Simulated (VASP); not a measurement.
# ZrPbO3 (P4/mmm) in VASP: further runs

The runs below take ZrPbO3 through single point, with PBEsol.

Program: VASP 6.6.1. These are calculated values, not measurements. Logs are shortened: lines on timing, memory, paths and dates and some standing lists are left out, and cuts for length are marked.

## (1) The cell of the first run

Symmetry: P4/mmm, No. 123, tetragonal system. Conventional cell: a = 4.209 Å, b = 4.209 Å, c = 4.377 Å, α = 90.00°, β = 90.00°, γ = 90.00°. Within 2.8 Å of Zr (site symmetry 4/mmm) lie 6 O at 2.10 to 2.19 Å. Within 3.9 Å of Pb (site symmetry 4/mmm) lie 12 O at 2.98 to 3.04 Å and 8 Zr at 3.69 Å. O (site symmetry mmm) has 2 Zr at 2.10 Å within 2.8 Å. Within 2.9 Å of O (site symmetry 4/mmm) lie 2 Zr at 2.19 Å.

## (2) Single point, PBEsol (strain +0.000 along x and y, +0.040 along z)

INCAR

```
SYSTEM = ZrPbO3
  ALGO = Normal
  EDIFF = 1E-7
  ENCUT = 520
  GGA = PS
  ISIF = 2
  ISMEAR = 0
  LASPH = .TRUE.
  LCHARG = .TRUE.
  LELF = .TRUE.
  LREAL = .FALSE.
  LVHAR = .TRUE.
  LWAVE = .FALSE.
  NBANDS = 30
  NELM = 80
  PREC = Accurate
  SIGMA = 0.05
```

KPOINTS

```
k-points
0
G
  6 6 6
  0 0 0
```

POSCAR

```
ZrPbO3
1.0
    4.2089330000      0.0000000000      0.0000000000
    0.0000000000      4.2089330000      0.0000000000
    0.0000000000      0.0000000000      4.3772903200
Zr Pb O
1 1 3
Direct
    0.0000000000      0.0000000000      0.0000000000
    0.5000000000      0.5000000000      0.5000000000
    0.5000000000      0.0000000000      0.0000000000
    0.0000000000      0.0000000000      0.5000000000
    0.0000000000      0.5000000000      0.0000000000
```

Potentials or basis: VASP PAW PBE potentials, release 64 (Zr_sv, Pb_d, O).

Launch:

```
> cat potpaw_PBE.64/Zr_sv/POTCAR potpaw_PBE.64/Pb_d/POTCAR potpaw_PBE.64/O/POTCAR > POTCAR
> mpirun -np 1 vasp_std > vasp.out
```

OUTCAR:

```text
SYSTEM = ZrPbO3
   EDIFF = 1E-7
   ENCUT = 520
   GGA = PS
   ISIF = 2
   ISMEAR = 0
   LASPH = .TRUE.
   LREAL = .FALSE.
   NELM = 80
   PREC = Accurate

 ion  position               nearest neighbor table
   1  0.000  0.000  0.000-   3 2.10   5 2.10   5 2.10   3 2.10   4 2.19   4 2.19   2 3.69   2 3.69
                             2 3.69   2 3.69   2 3.69   2 3.69   2 3.69   2 3.69
   2  0.500  0.500  0.500-   4 2.98   4 2.98   4 2.98   4 2.98   5 3.04   3 3.04   3 3.04   3 3.04
                             5 3.04   5 3.04   5 3.04   3 3.04   1 3.69   1 3.69   1 3.69   1 3.69
   3  0.500  0.000  0.000-   1 2.10   1 2.10   2 3.04   2 3.04   2 3.04   2 3.04
   4  0.000  0.000  0.500-   1 2.19   1 2.19   2 2.98   2 2.98   2 2.98   2 2.98
   5  0.000  0.500  0.000-   1 2.10   1 2.10   2 3.04   2 3.04   2 3.04   2 3.04

  LATTYP: Found a simple tetragonal cell.
 ALAT       =     4.2089330000
 C/A-ratio  =     1.0400000000

  Lattice vectors:

 A1 = (   4.2089330000,   0.0000000000,   0.0000000000)
 A2 = (   0.0000000000,   4.2089330000,   0.0000000000)
 A3 = (   0.0000000000,   0.0000000000,   4.3772903200)

Analysis of symmetry for initial positions (statically):
=====================================================================
 Subroutine PRICEL returns:
 Original cell was already a primitive cell.

 Routine SETGRP: Setting up the symmetry group for a
 simple tetragonal supercell.

 Subroutine GETGRP returns: Found 16 space group operations
 (whereof 16 operations were pure point group operations)
 out of a pool of 16 trial point group operations.

The static configuration has the point symmetry D_4h.

Analysis of symmetry for dynamics (positions and initial velocities):
=====================================================================
 Subroutine PRICEL returns:
 Original cell was already a primitive cell.

 Routine SETGRP: Setting up the symmetry group for a
 simple tetragonal supercell.

 Subroutine GETGRP returns: Found 16 space group operations
 (whereof 16 operations were pure point group operations)
 out of a pool of 16 trial point group operations.

The dynamic configuration has the point symmetry D_4h.

 Subroutine INISYM returns: Found 16 space group operations
 (whereof 16 operations are pure point group operations),
 and found     1 'primitive' translations

[... 100 lines left out ...]
   EDIFF  = 0.1E-06   stopping-criterion for ELM
   LREAL  =      F    real-space projection
   EDIFFG = 0.1E-05   stopping-criterion for IOM
   NSW    =      0    number of steps for IOM
   IBRION =     -1    ionic relax: 0-MD 1-quasi-New 2-CG
   NFREE  =      0    steps in history (QN), initial steepest desc. (CG)
   ISIF   =      2    stress and relaxation
   ISYM   =      2    0-nonsym 1-usesym 2-fastsym
   POTIM  = 0.5000    time-step for ionic-motion
   TEBEG  =    0.0;   TEEND  =   0.0 temperature during run
   PSTRESS=    0.0 pullay stress
   NELECT =      44.0000    total number of electrons
   NUPDOWN=      -1.0000    fix difference up-down
   EMIN   =  10.00;   EMAX   =-10.00  energy-range for DOS
   EFERMI =   0.00;   METHOD = LEGACY
   ISMEAR =     0;   SIGMA  =   0.05  broadening in eV -4-tet -1-fermi 0-gaus
   EFERMI_NEDOS =   21; number of points for ismear=-14 and -15
   IALGO  =     38    algorithm
   IMIX   =      4    mixing-type and parameters
     AMIX     =   0.40;   BMIX     =  1.00
     AMIX_MAG =   1.60;   BMIX_MAG =  1.00
  volume/ion in A,a.u.               =      15.51       104.66
  Fermi-wavevector in a.u.,A,eV,Ry     =   1.355322  2.561188 24.992523  1.836899
  Thomas-Fermi vector in A             =   2.482420
   LORBIT       =      0    0 simple, 1 ext, 2 COOP (PROOUT), +10 PAW based schemes
   GGA     = PS    functional components
   LHFCALC =     F    Hartree Fock is set to
   AEXX    =    0.0000 exact exchange contribution
   IVDW    =     0    specifies the selected vdW correction
   LEPSILON=     F    determine dielectric tensor
   LRPA    =     F    only Hartree local field effects (RPA)
 non-spin polarized calculation
 Gauss-broadening in eV      SIGMA  =   0.05
  energy-cutoff  :      520.00
  volume of cell :       77.54
 maximum number of plane-waves:      2120
 NGX is ok and might be reduce to    32
   NGX = 15   NGY = 15   NGZ = 17

 number of electron      43.9999994 magnetization

 Free energy of the ion-electron system (eV)
  ---------------------------------------------------
  ext. energy  EPLUGINS =         0.00000000
  ---------------------------------------------------
  free energy    TOTEN  =       -40.80344299 eV

  energy without entropy =      -40.80344299  energy(sigma->0) =      -40.80344299

 E-fermi :   4.9310     XC(G=0): -10.8280

 val. band max:        4.6518095221   @ k =   0.5000   0.5000   0.0000
 cond. band min:       6.5946627105   @ k =   0.5000   0.0000   0.0000
 fundamental gap:      1.9428531884
 Fermi energy:         4.9309732570

 k-point     1 :       0.0000    0.0000    0.0000
  band No.  band energies     occupation
      1     -42.6797      2.00000
      2     -20.8164      2.00000
      3     -20.8164      2.00000
      4     -20.7863      2.00000
      5     -11.8929      2.00000
      6     -11.6232      2.00000
[... 781 lines left out ...]
     29      12.3915      0.00000
     30      14.8110      0.00000

 [... further k-points ...]

------------------------ aborting loop because EDIFF is reached ----------------------------------------

  FORCE on cell =-STRESS in cart. coord.  units (eV):
  Direction    XX          YY          ZZ          XY          YZ          ZX
  --------------------------------------------------------------------------------------
  -------------------------------------------------------------------------------------
  Total       -4.8184024     -4.8184024     -7.5238892      0.0000000      0.0000000     -0.0000000
  in kB      -99.5552732    -99.5552732   -155.4546078      0.0000000      0.0000000     -0.0000000
  external PRESSURE =    -118.1883847 kB  Pullay stress =       0.0000000 kB

 VOLUME and BASIS-vectors are now :
 -----------------------------------------------------------------------------
  energy-cutoff  :      520.00
  volume of cell :       77.54
      direct lattice vectors                 reciprocal lattice vectors
     4.208933000  0.000000000  0.000000000     0.237589907  0.000000000  0.000000000
     0.000000000  4.208933000  0.000000000     0.000000000  0.237589907  0.000000000
     0.000000000  0.000000000  4.377290320     0.000000000  0.000000000  0.228451834

 POSITION                                       TOTAL-FORCE (eV/Angst)
 -----------------------------------------------------------------------------------
      0.00000      0.00000      0.00000         0.000000      0.000000      0.000000
      2.10447      2.10447      2.18865         0.000000      0.000000      0.000000
      2.10447      0.00000      0.00000         0.000000      0.000000      0.000000
      0.00000      0.00000      2.18865         0.000000      0.000000      0.000000
      0.00000      2.10447      0.00000         0.000000      0.000000      0.000000
 -----------------------------------------------------------------------------------
    total drift:                                0.000000      0.000000     -0.000000

  FREE ENERGIE OF THE ION-ELECTRON SYSTEM (eV)
  ---------------------------------------------------
  free  energy   TOTEN  =       -40.8034429877 eV

  energy  without entropy=      -40.8034429877  energy(sigma->0) =      -40.80344299
```

It took 64 s on 1 thread of AMD EPYC 9R45 (Zen 5), shared host; peak memory 0.21 GiB.

What came out:

```yaml
Free_energy: -40.8034 eV
Pressure: -11.8 GPa
Band_gap_on_the_k_mesh: 1.94 eV, indirect (least direct gap 2.17 eV)
```

Levels at points of the mesh, in eV from the valence-band top:
| k point | band 20 | band 21 | band 22 | band 23 | band 24 | band 25 |
| --- | --- | --- | --- | --- | --- | --- |
| (0.00, 0.00, 0.00) | -0.62 | -0.54 | -0.54 | 3.34 | 3.34 | 3.42 |
| (0.50, 0.00, 0.00) | -0.63 | -0.55 | -0.23 | 1.94 | 3.39 | 4.50 |
| (0.50, 0.50, 0.00) | -2.03 | -1.12 | 0.00 | 3.72 | 4.08 | 4.08 |
| (0.00, 0.00, 0.50) | -0.54 | -0.54 | -0.39 | 2.16 | 3.45 | 4.53 |
| (0.50, 0.00, 0.50) | -1.69 | -0.96 | -0.09 | 3.79 | 3.97 | 4.02 |
| (0.50, 0.50, 0.50) | -0.13 | -0.13 | -0.01 | 5.08 | 5.08 | 5.09 |

Caveat: the cell differs from its parent crystal (strain +0.000 along x and y, +0.040 along z); the PAW data sets were made with another functional, which shifts forces and pressure a little; spin-orbit coupling is left out, which moves the levels of the heavy elements.

## (3) Single point, PBEsol (strain +0.040 along x and y, +0.000 along z)

INCAR

```
PREC     = Accurate       # precision mode
ENCUT    = 520            # plane-wave cutoff, eV
EDIFF    = 1E-7           # SCF threshold, eV
ISMEAR   = 0              # smearing method
SIGMA    = 0.05           # smearing width, eV
LREAL    = False          # projectors in reciprocal space
LASPH    = True           # aspherical terms in the spheres
NELM     = 80             # most SCF steps
ALGO     = Normal         # electronic algorithm
ISIF     = 2              # what is computed and relaxed
LWAVE    = False          # write WAVECAR
LCHARG   = False          # write CHGCAR
GGA      = PS             # functional
NBANDS   = 30             # bands
```

KPOINTS

```
regular mesh
0
Gamma
  6 6 6
```

Edit POSCAR of step 2 so:

```diff
@@ -2,5 +2,5 @@
 1.0
-    4.2089330000      0.0000000000      0.0000000000
-    0.0000000000      4.2089330000      0.0000000000
-    0.0000000000      0.0000000000      4.3772903200
+    4.3772903200      0.0000000000      0.0000000000
+    0.0000000000      4.3772903200      0.0000000000
+    0.0000000000      0.0000000000      4.2089330000
 Zr Pb O
```

Potentials or basis: VASP PAW PBE potentials, release 64 (Zr_sv, Pb_d, O).

Launch:

```
> cat potpaw_PBE.64/Zr_sv/POTCAR potpaw_PBE.64/Pb_d/POTCAR potpaw_PBE.64/O/POTCAR > POTCAR
> mpirun -np 1 vasp_std > vasp.out
```

OUTCAR:

```text
PREC = Accurate
   ENCUT = 520
   EDIFF = 1E-7
   ISMEAR = 0
   LREAL = False
   LASPH = True
   NELM = 80
   ISIF = 2
   GGA = PS

 ion  position               nearest neighbor table
   1  0.000  0.000  0.000-   4 2.10   4 2.10   5 2.19   3 2.19   5 2.19   3 2.19   2 3.74   2 3.74
                             2 3.74   2 3.74   2 3.74   2 3.74   2 3.74   2 3.74
   2  0.500  0.500  0.500-   3 3.04   5 3.04   3 3.04   5 3.04   3 3.04   3 3.04   5 3.04   5 3.04
                             1 3.74   1 3.74   1 3.74   1 3.74   1 3.74   1 3.74   1 3.74   1 3.74
   3  0.500  0.000  0.000-   1 2.19   1 2.19   2 3.04   2 3.04   2 3.04   2 3.04
   4  0.000  0.000  0.500-   1 2.10   1 2.10
[... 999 lines left out ...]
  -------------------------------------------------------------------------------------
  Total       -8.8926394     -8.8926394     -6.1963742      0.0000000     -0.0000000      0.0000000
  in kB     -176.6682673   -176.6682673   -123.1021123      0.0000000     -0.0000000      0.0000000
  external PRESSURE =    -158.8128823 kB  Pullay stress =       0.0000000 kB

 VOLUME and BASIS-vectors are now :
 -----------------------------------------------------------------------------
  energy-cutoff  :      520.00
  volume of cell :       80.65
      direct lattice vectors                 reciprocal lattice vectors
     4.377290320  0.000000000  0.000000000     0.228451834  0.000000000  0.000000000
     0.000000000  4.377290320  0.000000000     0.000000000  0.228451834  0.000000000
     0.000000000  0.000000000  4.208933000     0.000000000  0.000000000  0.237589907

 POSITION                                       TOTAL-FORCE (eV/Angst)
 -----------------------------------------------------------------------------------
      0.00000      0.00000      0.00000         0.000000      0.000000      0.000000
      2.18865      2.18865      2.10447         0.000000      0.000000      0.000000
      2.18865      0.00000      0.00000         0.000000      0.000000      0.000000
      0.00000      0.00000      2.10447         0.000000      0.000000      0.000000
      0.00000      2.18865      0.00000         0.000000      0.000000      0.000000
 -----------------------------------------------------------------------------------
    total drift:                                0.000000      0.000000     -0.000000

  FREE ENERGIE OF THE ION-ELECTRON SYSTEM (eV)
  ---------------------------------------------------
  free  energy   TOTEN  =       -40.5332667825 eV

  energy  without entropy=      -40.5332667825  energy(sigma->0) =      -40.53326678
```

OSZICAR:

```text
N       E                     dE             d eps       ncg     rms          rms(c)
DAV:   1     0.517915526397E+03    0.51792E+03   -0.22581E+04  2400   0.164E+03
DAV:   2     0.110839592717E+02   -0.50683E+03   -0.47667E+03  2644   0.453E+02
DAV:   3    -0.457272136899E+02   -0.56811E+02   -0.55380E+02  3054   0.159E+02
DAV:   4    -0.486777290775E+02   -0.29505E+01   -0.29436E+01  3872   0.333E+01
DAV:   5    -0.487716902722E+02   -0.93961E-01   -0.93904E-01  3336   0.477E+00    0.246E+01
DAV:   6    -0.410431089956E+02    0.77286E+01   -0.41483E+01  3214   0.379E+01    0.988E+00
DAV:   7    -0.406588354224E+02    0.38427E+00   -0.38743E+00  3204   0.117E+01    0.760E+00
DAV:   8    -0.405540601671E+02    0.10478E+00   -0.80069E-01  3184   0.903E+00    0.310E+00
DAV:   9    -0.405330920259E+02    0.20968E-01   -0.10789E-01  3282   0.245E+00    0.655E-01
DAV:  10    -0.405335765187E+02   -0.48449E-03   -0.14746E-02  2978   0.110E+00    0.583E-01
DAV:  11    -0.405333153231E+02    0.26120E-03   -0.26925E-03  3590   0.490E-01    0.141E-01
DAV:  12    -0.405332486302E+02    0.66693E-04   -0.49542E-04  2882   0.195E-01    0.535E-02
DAV:  13    -0.405332679608E+02   -0.19331E-04   -0.68309E-05  3554   0.768E-02    0.112E-02
DAV:  14    -0.405332671925E+02    0.76832E-06   -0.76660E-06  3498   0.233E-02    0.545E-03
DAV:  15    -0.405332669009E+02    0.29156E-06   -0.12642E-06  3302   0.108E-02    0.835E-04
DAV:  16    -0.405332667932E+02    0.10774E-06   -0.66297E-08  1808   0.200E-03    0.322E-04
DAV:  17    -0.405332667825E+02    0.10742E-07   -0.12581E-08  1662   0.130E-03
   1 F= -.40533267E+02 E0= -.40533267E+02  d E =-.133714E-16
```

stdout:

```text
POSCAR found type information on POSCAR ZrPbO
 POSCAR found :  3 types and       5 ions
 scaLAPACK will be used
 -----------------------------------------------------------------------------
|                                                                             |
|                                                                             |
|     You enforced a specific xc type in the INCAR file but a different       |
|     I HOPE YOU KNOW WHAT YOU ARE DOING!                                     |
|                                                                             |
 -----------------------------------------------------------------------------

 LDA part: xc-table for (Slater+PW92), standard interpolation
 POSCAR, INCAR and KPOINTS ok, starting setup
 FFT: planning ... GRIDC
 FFT: planning ... GRID_SOFT
 FFT: planning ... GRID
 WAVECAR not read
 entering main loop
```

Wall time 60 s (1 thread of AMD EPYC 9R45 (Zen 5), shared host); peak memory 0.22 GiB.

Results:

- Free energy: -40.5333 eV
- Pressure: -15.9 GPa
- Band gap on the k mesh: 1.80 eV, indirect (least direct gap 2.04 eV)

Caveat: the cell differs from its parent crystal (strain +0.040 along x and y, +0.000 along z); the PAW data sets were made with another functional, which shifts forces and pressure a little; spin-orbit coupling is left out, which moves the levels of the heavy elements. A k mesh can miss the band edges.
